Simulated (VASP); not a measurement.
# Ba2CoWO6: cell size against the level of theory, part 3 of 4

Which functional gives the lattice of Ba2CoWO6 as experiment finds it, and is a dearer one worth its cost? The start is a cell from a database of measured crystal structures.

VASP 6.6.1, plane waves and PAW; the level of theory is named at each step.

Still holding for the runs below: Oxides and halides of Co are often magnetic insulators, and a metal at this level, without U or exact exchange, may be an artefact.

Still holding for the runs below: The cell holds one magnetic atom, so no antiferromagnetic order fits into it. Experiment finds antiferromagnetic order in this phase (below 14 K, arxiv:2408.08680), so this ferromagnetic run describes another state. The k-mesh is coarse for a metal.

So far. Step 2 (Relaxation with LDA): It ends with a largest force of 0.005 eV/Å and a pressure of 0.09 GPa. The volume lies -5.1 % from that of the database's start, which holds the thermal and zero-point expansion of its experiment. LDA is known to overbind. The conventional cell has a = 7.969 Å. Step 3 (Relaxation with PBEsol): It ends at 13.02 Å³/atom, -2.3 % from the start, with 0.09 GPa left. The conventional cell has a = 8.045 Å.

## 4. Relaxation with r2SCAN

This step: r2SCAN, spin-polarised from a ferromagnetic start (one magnetic atom a cell); plane waves and PAW (Ba_sv, Co, W, O) (VASP 6.6.1).

r2SCAN adds the kinetic-energy density, costs more than a GGA and is run with LASPH.

INCAR

```
SYSTEM = Ba2CoWO6
PREC = Accurate
ENCUT = 560
EDIFF = 1E-06
NELM = 100
ISMEAR = -1
SIGMA = 0.05
LREAL = .FALSE.
ALGO = Normal
METAGGA = R2SCAN
LASPH = .TRUE.
NBANDS = 52
ISPIN = 2
MAGMOM = 0 0 2 0 0 0 0 0 0 0
LMAXMIX = 4
LORBIT = 11
LWAVE = .FALSE.
LCHARG = .FALSE.
KPAR = 8
IBRION = 2
NSW = 60
ISIF = 3
EDIFFG = -0.01
```

POSCAR

```
Ba2CoWO6
1.0
    0.0000000000      4.0539950000      4.0539950000
    4.0539950000      0.0000000000      4.0539950000
    4.0539950000      4.0539950000      0.0000000000
Ba Co W O
2 1 1 6
Direct
    0.2500000000      0.2500000000      0.2500000000
    0.7500000000      0.7500000000      0.7500000000
    0.0000000000      0.0000000000      0.0000000000
    0.5000000000      0.5000000000      0.5000000000
    0.7375000000      0.2625000000      0.2625000000
    0.2625000000      0.7375000000      0.2625000000
    0.2625000000      0.7375000000      0.7375000000
    0.7375000000      0.2625000000      0.7375000000
    0.2625000000      0.2625000000      0.7375000000
    0.7375000000      0.7375000000      0.2625000000
```

KPOINTS

```
Automatic mesh
0
Gamma
5 5 5
0 0 0
```

PAW data sets: Ba_sv, Co, W and O (PBE family, release 64).

Run with:

```bash
> mpirun -np 8 vasp_std
```

Log:

```text
[banner, memory and clock lines left out]
running    8 mpi-ranks, on    1 nodes
[...]
[... a notice as in an earlier step ...]

 [... a notice as in an earlier step ...]

 LDA part: xc-table for (None), standard interpolation
 POSCAR, INCAR and KPOINTS ok, starting setup
[...]
entering main loop
       N       E                     dE             d eps       ncg     rms          rms(c)
DAV:   1     0.562457812673E+03    0.56246E+03   -0.35751E+04  2080   0.146E+03
DAV:   2    -0.132984745403E+03   -0.69544E+03   -0.63869E+03  2300   0.381E+02
DAV:   3    -0.210316577437E+03   -0.77332E+02   -0.75043E+02  2476   0.141E+02
DAV:   4    -0.214251359419E+03   -0.39348E+01   -0.39012E+01  3016   0.279E+01
[...]
DAV:  14    -0.178852954054E+03   -0.86333E-04   -0.38522E-04  3088   0.165E-01    0.702E-02
DAV:  15    -0.178852939427E+03    0.14627E-04   -0.90375E-05  3072   0.799E-02    0.423E-02
DAV:  16    -0.178852938836E+03    0.59064E-06   -0.97729E-06  2608   0.179E-02
   1 F= -.17885294E+03 E0= -.17882791E+03  d E =-.178853E+03  mag=     2.9998
[... from here on, the cycles between the ionic steps are left out ...]
   2 F= -.17883244E+03 E0= -.17880747E+03  d E =0.204977E-01  mag=     3.0000
   3 F= -.17886838E+03 E0= -.17884337E+03  d E =-.154432E-01  mag=     3.0000
   4 F= -.17887137E+03 E0= -.17884657E+03  d E =-.298442E-02  mag=     3.0000
 trial-energy change:   -0.002984  1 .order   -0.002870   -0.005885    0.000146
 step:   0.8589(harm=  0.8568)  dis= 0.00440  next Energy=  -178.871368 (dE=-0.299E-02)
 reached required accuracy - stopping structural energy minimisation
```

Elapsed: 5.6 min, on 8 MPI ranks of Intel Xeon 6975P-C (Granite Rapids), shared host; peak memory 4.6 GiB.

Parts of OUTCAR (step 4):

```text
  Total        0.0173697      0.0173697      0.0173697      0.0000000     -0.0000000      0.0000000
  in kB        0.2090437      0.2090437      0.2090437      0.0000000     -0.0000000      0.0000000
  external PRESSURE =       0.2090437 kB  Pullay stress =       0.0000000 kB

 POSITION                                       TOTAL-FORCE (eV/Angst)
 -----------------------------------------------------------------------------------
      2.02635      2.02635      2.02635        -0.000000     -0.000000     -0.000000
      6.07906      6.07906      6.07906         0.000000     -0.000000      0.000000
      4.05270      4.05270      8.10541        -0.000000     -0.000000      0.000000
      4.05270      4.05270      4.05270        -0.000000     -0.000000      0.000000
      2.11423      4.05270      4.05270         0.001084     -0.000000      0.000000
      4.05270      2.11423      4.05270        -0.000000      0.001084      0.000000
      5.99118      4.05270      4.05270        -0.001084     -0.000000     -0.000000
      4.05270      5.99118      4.05270        -0.000000     -0.001084     -0.000000
      4.05270      4.05270      2.11423        -0.000000     -0.000000      0.001084
      4.05270      4.05270      5.99118        -0.000000     -0.000000     -0.001084
 -----------------------------------------------------------------------------------
    total drift:                                0.000000      0.000000      0.000000

  FREE ENERGIE OF THE ION-ELECTRON SYSTEM (eV)
  ---------------------------------------------------
  free  energy   TOTEN  =      -178.8713664298 eV

  energy  without entropy=     -178.8217825096  energy(sigma->0) =     -178.84657447

 magnetization (x)
# of ion       s       p       d       tot
------------------------------------------
    1       -0.000  -0.001  -0.004  -0.005
    2       -0.000  -0.001  -0.004  -0.005
    3        0.014   0.013   2.664   2.691
    4        0.010   0.017  -0.058  -0.031
    5        0.006   0.054   0.000   0.061
    6        0.006   0.054   0.000   0.061
    7        0.006   0.054   0.000   0.061
    8        0.006   0.054   0.000   0.061
    9        0.006   0.054   0.000   0.061
   10        0.006   0.054   0.000   0.061
--------------------------------------------------
tot          0.060   0.355   2.598   3.014

[... 2 parts as in an earlier step ...]

[... 2 further parts left out ...]
[key lines of the parts left out:]
E-fermi :   4.4931
```

Relaxation path:

```
step  energy less that of the first step (eV)  largest force (eV/Å)  pressure (GPa)  volume (Å³)
   1                                   0.0000                0.4725            1.23       133.25
   2                                   0.0205                0.5199           -3.60       135.23
   3                                  -0.0154                0.0648           -0.74       134.02
   4                                  -0.0184                0.0011            0.02       133.13
```

```
conventional cell, symmetrised  before  after  change
                         a (Å)   8.108  8.105  -0.0 %
                         b (Å)   8.108  8.105  -0.0 %
                         c (Å)   8.108  8.105  -0.0 %
              volume (Å³/atom)   13.33  13.31  -0.1 %
```

The atoms that moved most (Å, as changes of fractional coordinates times the final cell):

```
atom      dx      dy      dz  length
  O6   0.000  -0.013   0.000   0.013
  O5  -0.013   0.000   0.000   0.013
  O9   0.000   0.000  -0.013   0.013
  O8   0.000   0.013   0.000   0.013
 O10   0.000   0.000   0.013   0.013
  O7   0.013   0.000   0.000   0.013
```

Final coordinates:

```
Ba Co W O
1.0
     0.00000    4.05270    4.05270
     4.05270    0.00000    4.05270
     4.05270    4.05270    0.00000
Ba Co W O
2 1 1 6
Direct
  0.25000 0.25000 0.25000
  0.75000 0.75000 0.75000
  0.00000 0.00000 0.00000
  0.50000 0.50000 0.50000
  0.73916 0.26084 0.26084
  0.26084 0.73916 0.26084
  0.26084 0.73916 0.73916
  0.73916 0.26084 0.73916
  0.26084 0.26084 0.73916
  0.73916 0.73916 0.26084
```

It ends at 13.31 Å³/atom, -0.1 % from the start, with 0.02 GPa left. The conventional cell has a = 8.105 Å.

## 5. Relaxation with r2SCAN + rVV10

This step: r2SCAN with rVV10, spin-polarised from a ferromagnetic start (one magnetic atom a cell); plane waves and PAW (Ba_sv, Co, W, O) (VASP 6.6.1).

LUSE_VDW switches on a nonlocal correlation term for dispersion.

Edit INCAR of step 4 so:

```diff
@@ -10,2 +10,6 @@
 METAGGA = R2SCAN
+LUSE_VDW = .TRUE.
+IVDW_NL = 2
+BPARAM = 11.95
+CPARAM = 0.0093
 LASPH = .TRUE.
```

POSCAR is that of step 4.

KPOINTS is that of step 4.

Run with:

```bash
> mpirun -np 8 vasp_std
```

Log:

```text
[banner, memory and clock lines left out]
running    8 mpi-ranks, on    1 nodes
[...]
[... a notice as in an earlier step ...]

|                                                                             |
|               ----> ADVICE to this user running VASP <----                  |
|                                                                             |
|     You have switched on vdW-DFT.                                           |
|     This routine was written and supplied by Jiri Klimes. We recommend      |
|     that you carefully read and cite the following publications:            |
|       J. Klimes, D.R. Bowler, A. Michelides                                 |
|          J. Phys.: Cond Matt. 22 022201 (2010)                              |
|       J. Klimes, D.R. Bowler, A. Michelides                                 |
|          Phys. Rev. B. 83, 195131 (2011)                                    |
|     and references therein.                                                 |
[...]
Total rVV10 correction in eV:      1.6790452    78.1016434
Total rVV10 correction in eV:      1.6790452    78.1016434
Total rVV10 correction in eV:      1.6790452    78.1016434
Total rVV10 correction in eV:      1.6790452    78.1016434
Total rVV10 correction in eV:      1.6790452    78.1016434
Total rVV10 correction in eV:      1.6790483    78.1016434
Total rVV10 correction in eV:      1.6790483    78.1016434
Total rVV10 correction in eV:      1.6790483    78.1016434
Total rVV10 correction in eV:      1.6790483    78.1016434
Total rVV10 correction in eV:      1.6790483    78.1016434
Total rVV10 correction in eV:      1.6790483    78.1016434
Total rVV10 correction in eV:      1.6790483    78.1016434
Total rVV10 correction in eV:      1.6790483    78.1016434
   1 F= -.17717097E+03 E0= -.17714603E+03  d E =-.177171E+03  mag=     3.0001
[... from here on, the cycles between the ionic steps are left out ...]
   2 F= -.17718246E+03 E0= -.17715795E+03  d E =-.114942E-01  mag=     3.0000
   3 F= -.17719277E+03 E0= -.17716807E+03  d E =-.218017E-01  mag=     3.0000
   4 F= -.17719678E+03 E0= -.17717254E+03  d E =-.400707E-02  mag=     3.0000
   5 F= -.17719916E+03 E0= -.17717476E+03  d E =-.639426E-02  mag=     3.0000
[...]
reached required accuracy - stopping structural energy minimisation
```

It took 15 min on 8 MPI ranks; peak memory 7.7 GiB.

From OUTCAR (step 5):

```text
  Total        0.0124160      0.0124160      0.0124160      0.0000000      0.0000000     -0.0000000
  in kB        0.1509019      0.1509019      0.1509019      0.0000000      0.0000000     -0.0000000
  external PRESSURE =       0.1509019 kB  Pullay stress =       0.0000000 kB

 POSITION                                       TOTAL-FORCE (eV/Angst)
 -----------------------------------------------------------------------------------
      2.01973      2.01973      2.01973        -0.000000     -0.000000      0.000000
      6.05918      6.05918      6.05918         0.000000      0.000000      0.000000
      0.00000      0.00000      0.00000        -0.000000      0.000000      0.000000
      4.03945      4.03945      4.03945        -0.000000      0.000000      0.000000
      2.10243      4.03945      4.03945         0.003646      0.000000      0.000000
      4.03945      2.10243      4.03945        -0.000000      0.003646      0.000000
      5.97647      4.03945      4.03945        -0.003646      0.000000      0.000000
      4.03945      5.97647      4.03945        -0.000000     -0.003646      0.000000
      4.03945      4.03945      2.10243        -0.000000      0.000000      0.003646
      4.03945      4.03945      5.97647        -0.000000      0.000000     -0.003646
 -----------------------------------------------------------------------------------
    total drift:                                0.000000      0.000000      0.000000

  FREE ENERGIE OF THE ION-ELECTRON SYSTEM (eV)
  ---------------------------------------------------
  free  energy   TOTEN  =      -177.1991634982 eV

  energy  without entropy=     -177.1503490708  energy(sigma->0) =     -177.17475628

 magnetization (x)
# of ion       s       p       d       tot
------------------------------------------
    1       -0.000  -0.001  -0.004  -0.005
    2       -0.000  -0.001  -0.004  -0.005
    3        0.014   0.013   2.666   2.692
    4        0.010   0.017  -0.062  -0.034
    5        0.006   0.055   0.000   0.061
    6        0.006   0.055   0.000   0.061
    7        0.006   0.055   0.000   0.061
    8        0.006   0.055   0.000   0.061
    9        0.006   0.055   0.000   0.061
   10        0.006   0.055   0.000   0.061
--------------------------------------------------
tot          0.061   0.359   2.595   3.015

[... 2 parts as in an earlier step ...]

[... 2 further parts left out ...]
[key lines of the parts left out:]
E-fermi :   4.5993
```

Step by step:

```
step  energy less that of the first step (eV)  largest force (eV/Å)  pressure (GPa)  volume (Å³)
   1                                   0.0000                0.5078           -0.06       133.25
   2                                  -0.0115                0.3488           -2.44       133.16
   3                                  -0.0218                0.0063           -1.47       133.20
   4                                  -0.0258                0.0033            0.94       131.02
   5                                  -0.0282                0.0036            0.02       131.82
```

```
conventional cell, symmetrised  before  after  change
                         a (Å)   8.108  8.079  -0.4 %
                         b (Å)   8.108  8.079  -0.4 %
                         c (Å)   8.108  8.079  -0.4 %
              volume (Å³/atom)   13.33  13.18  -1.1 %
```

The atoms that moved most (Å, as changes of fractional coordinates times the final cell):

```
atom      dx      dy      dz  length
  O6   0.000  -0.018   0.000   0.018
  O5  -0.018   0.000   0.000   0.018
  O9   0.000   0.000  -0.018   0.018
  O8   0.000   0.018   0.000   0.018
 O10   0.000   0.000   0.018   0.018
  O7   0.018   0.000   0.000   0.018
```

The relaxed structure:

```cif
data_structure
_symmetry_space_group_name_H-M 'P 1'
_symmetry_Int_Tables_number 1
_cell_length_a 5.7126
_cell_length_b 5.7126
_cell_length_c 5.7126
_cell_angle_alpha 60.000
_cell_angle_beta 60.000
_cell_angle_gamma 60.000
_cell_volume 131.82
loop_
_atom_site_label
_atom_site_type_symbol
_atom_site_fract_x
_atom_site_fract_y
_atom_site_fract_z
_atom_site_occupancy
Ba1 Ba 0.25000 0.25000 0.25000 1
Ba2 Ba 0.75000 0.75000 0.75000 1
Co3 Co 0.00000 0.00000 0.00000 1
W4 W 0.50000 0.50000 0.50000 1
O5 O 0.73976 0.26024 0.26024 1
O6 O 0.26024 0.73976 0.26024 1
O7 O 0.26024 0.73976 0.73976 1
O8 O 0.73976 0.26024 0.73976 1
O9 O 0.26024 0.26024 0.73976 1
O10 O 0.73976 0.73976 0.26024 1
```

It ends at 13.18 Å³/atom, -1.1 % from the start, with 0.02 GPa left. The conventional cell has a = 8.079 Å. Against plain r2SCAN, the dispersion term moves a by -0.3 %.

## 6. Relaxation with optB86b-vdW

This step: optB86b-vdW, spin-polarised from a ferromagnetic start (one magnetic atom a cell); plane waves and PAW (Ba_sv, Co, W, O) (VASP 6.6.1).

optB86b-vdW pairs nonlocal correlation with a less repulsive exchange of B86b form.

Edit INCAR of step 5 so:

```diff
@@ -9,7 +9,7 @@
 ALGO = Normal
-METAGGA = R2SCAN
+GGA = MK
+AGGAC = 0
 LUSE_VDW = .TRUE.
-IVDW_NL = 2
-BPARAM = 11.95
-CPARAM = 0.0093
+PARAM1 = 0.1234
+PARAM2 = 1
 LASPH = .TRUE.
```

POSCAR is that of step 5.

KPOINTS is that of step 5.

Run with:

```bash
> mpirun -np 8 vasp_std
```

Log:

```text
[banner, memory and clock lines left out]
running    8 mpi-ranks, on    1 nodes
[...]
[... a notice as in an earlier step ...]

 [... a notice as in an earlier step ...]

 [... a notice as in an earlier step ...]

 LDA part: xc-table for (Slater+PW92), standard interpolation
 POSCAR, INCAR and KPOINTS ok, starting setup
[...]
entering main loop
       N       E                     dE             d eps       ncg     rms          rms(c)
DAV:   1     0.681809192417E+03    0.68181E+03   -0.34911E+04  2080   0.143E+03
DAV:   2     0.213890767115E+01   -0.67967E+03   -0.62494E+03  2324   0.372E+02
DAV:   3    -0.716543527811E+02   -0.73793E+02   -0.71563E+02  2460   0.136E+02
DAV:   4    -0.752235486239E+02   -0.35692E+01   -0.35434E+01  2952   0.268E+01
[...]
DAV:  36    -0.591580380865E+02   -0.26923E-05   -0.24279E-06  2016   0.131E-02    0.161E-02
DAV:  37    -0.591580397681E+02   -0.16816E-05   -0.15266E-06  1520   0.880E-03    0.786E-03
DAV:  38    -0.591580394626E+02    0.30552E-06   -0.10561E-06  1320   0.124E-02
   1 F= -.59158039E+02 E0= -.59133554E+02  d E =-.591580E+02  mag=     3.0023
[... from here on, the cycles between the ionic steps are left out ...]
   2 F= -.59105831E+02 E0= -.59081497E+02  d E =0.522084E-01  mag=     3.0000
   3 F= -.59211176E+02 E0= -.59186730E+02  d E =-.531367E-01  mag=     3.0000
   4 F= -.59222149E+02 E0= -.59198124E+02  d E =-.109724E-01  mag=     3.0000
 trial-energy change:   -0.010972  1 .order   -0.010899   -0.021991    0.000193
 step:   0.8733(harm=  0.8731)  dis= 0.00862  next Energy=   -59.222149 (dE=-0.110E-01)
 reached required accuracy - stopping structural energy minimisation
```

Wall time 14 min (8 MPI ranks); peak memory 8.5 GiB; 1.8 h of CPU time.

Parts of OUTCAR (step 6):

```text
  Total       -0.0001635     -0.0001635     -0.0001635      0.0000000      0.0000000      0.0000000
  in kB       -0.0019714     -0.0019714     -0.0019714      0.0000000      0.0000000      0.0000000
  external PRESSURE =      -0.0019714 kB  Pullay stress =       0.0000000 kB

 POSITION                                       TOTAL-FORCE (eV/Angst)
 -----------------------------------------------------------------------------------
      2.02509      2.02509      2.02509         0.000000      0.000000     -0.000000
      6.07527      6.07527      6.07527         0.000000      0.000000     -0.000000
      4.05018      4.05018     -0.00000         0.000000     -0.000000     -0.000000
      4.05018      4.05018      4.05018         0.000000     -0.000000     -0.000000
      2.10045      4.05018      4.05018         0.003735     -0.000000     -0.000000
      4.05018      2.10045      4.05018         0.000000      0.003735     -0.000000
      5.99991      4.05018      4.05018        -0.003735     -0.000000     -0.000000
      4.05018      5.99991      4.05018         0.000000     -0.003735     -0.000000
      4.05018      4.05018      2.10045         0.000000     -0.000000      0.003735
      4.05018      4.05018      5.99991         0.000000     -0.000000     -0.003735
 -----------------------------------------------------------------------------------
    total drift:                               -0.000000     -0.000000     -0.000000

  FREE ENERGIE OF THE ION-ELECTRON SYSTEM (eV)
  ---------------------------------------------------
  free  energy   TOTEN  =       -59.2221485360 eV

  energy  without entropy=      -59.1740987109  energy(sigma->0) =      -59.19812362

 magnetization (x)
# of ion       s       p       d       tot
------------------------------------------
    1       -0.000  -0.000  -0.004  -0.005
    2       -0.000  -0.000  -0.004  -0.005
    3        0.008   0.007   2.572   2.587
    4        0.012   0.023  -0.046  -0.011
    5        0.007   0.062   0.000   0.069
    6        0.007   0.062   0.000   0.069
    7        0.007   0.062   0.000   0.069
    8        0.007   0.062   0.000   0.069
    9        0.007   0.062   0.000   0.069
   10        0.007   0.062   0.000   0.069
--------------------------------------------------
tot          0.059   0.404   2.517   2.981

[... 2 parts as in an earlier step ...]

[... 2 further parts left out ...]
[key lines of the parts left out:]
E-fermi :   4.5693
```

Spin moment in the PAW sphere by atom:

```
atom  spin moment in the PAW sphere (μB)
 Ba1                               -0.01
 Ba2                               -0.01
 Co3                                2.59
  W4                               -0.01
  O5                                0.07
  O6                                0.07
  O7                                0.07
  O8                                0.07
  O9                                0.07
 O10                                0.07
```

It ends at 13.29 Å³/atom, -0.3 % from the start, with 0.00 GPa left. The conventional cell has a = 8.100 Å.

(Part 3 of 4 ends here.)

[Lines on the potential files, build, host, timing and source positions are cut from VASP's logs without a mark.]

[Logs are printed without paths, hosts, clocks, repeated set-up lines and the standing remarks that a program may print on its own settings, such as how far it seeks lower states.]

[Hosts, paths, dates, database ids (printed as entryN), source tags and the programs' standing remarks are cut or masked in the printed files.]

[A measured line is paired with the nearest computed mode of its activity, which favours agreement.]

[In band tables of VASP the shares of atoms and orbitals are scaled to a sum of 1 inside the atoms' spheres.]
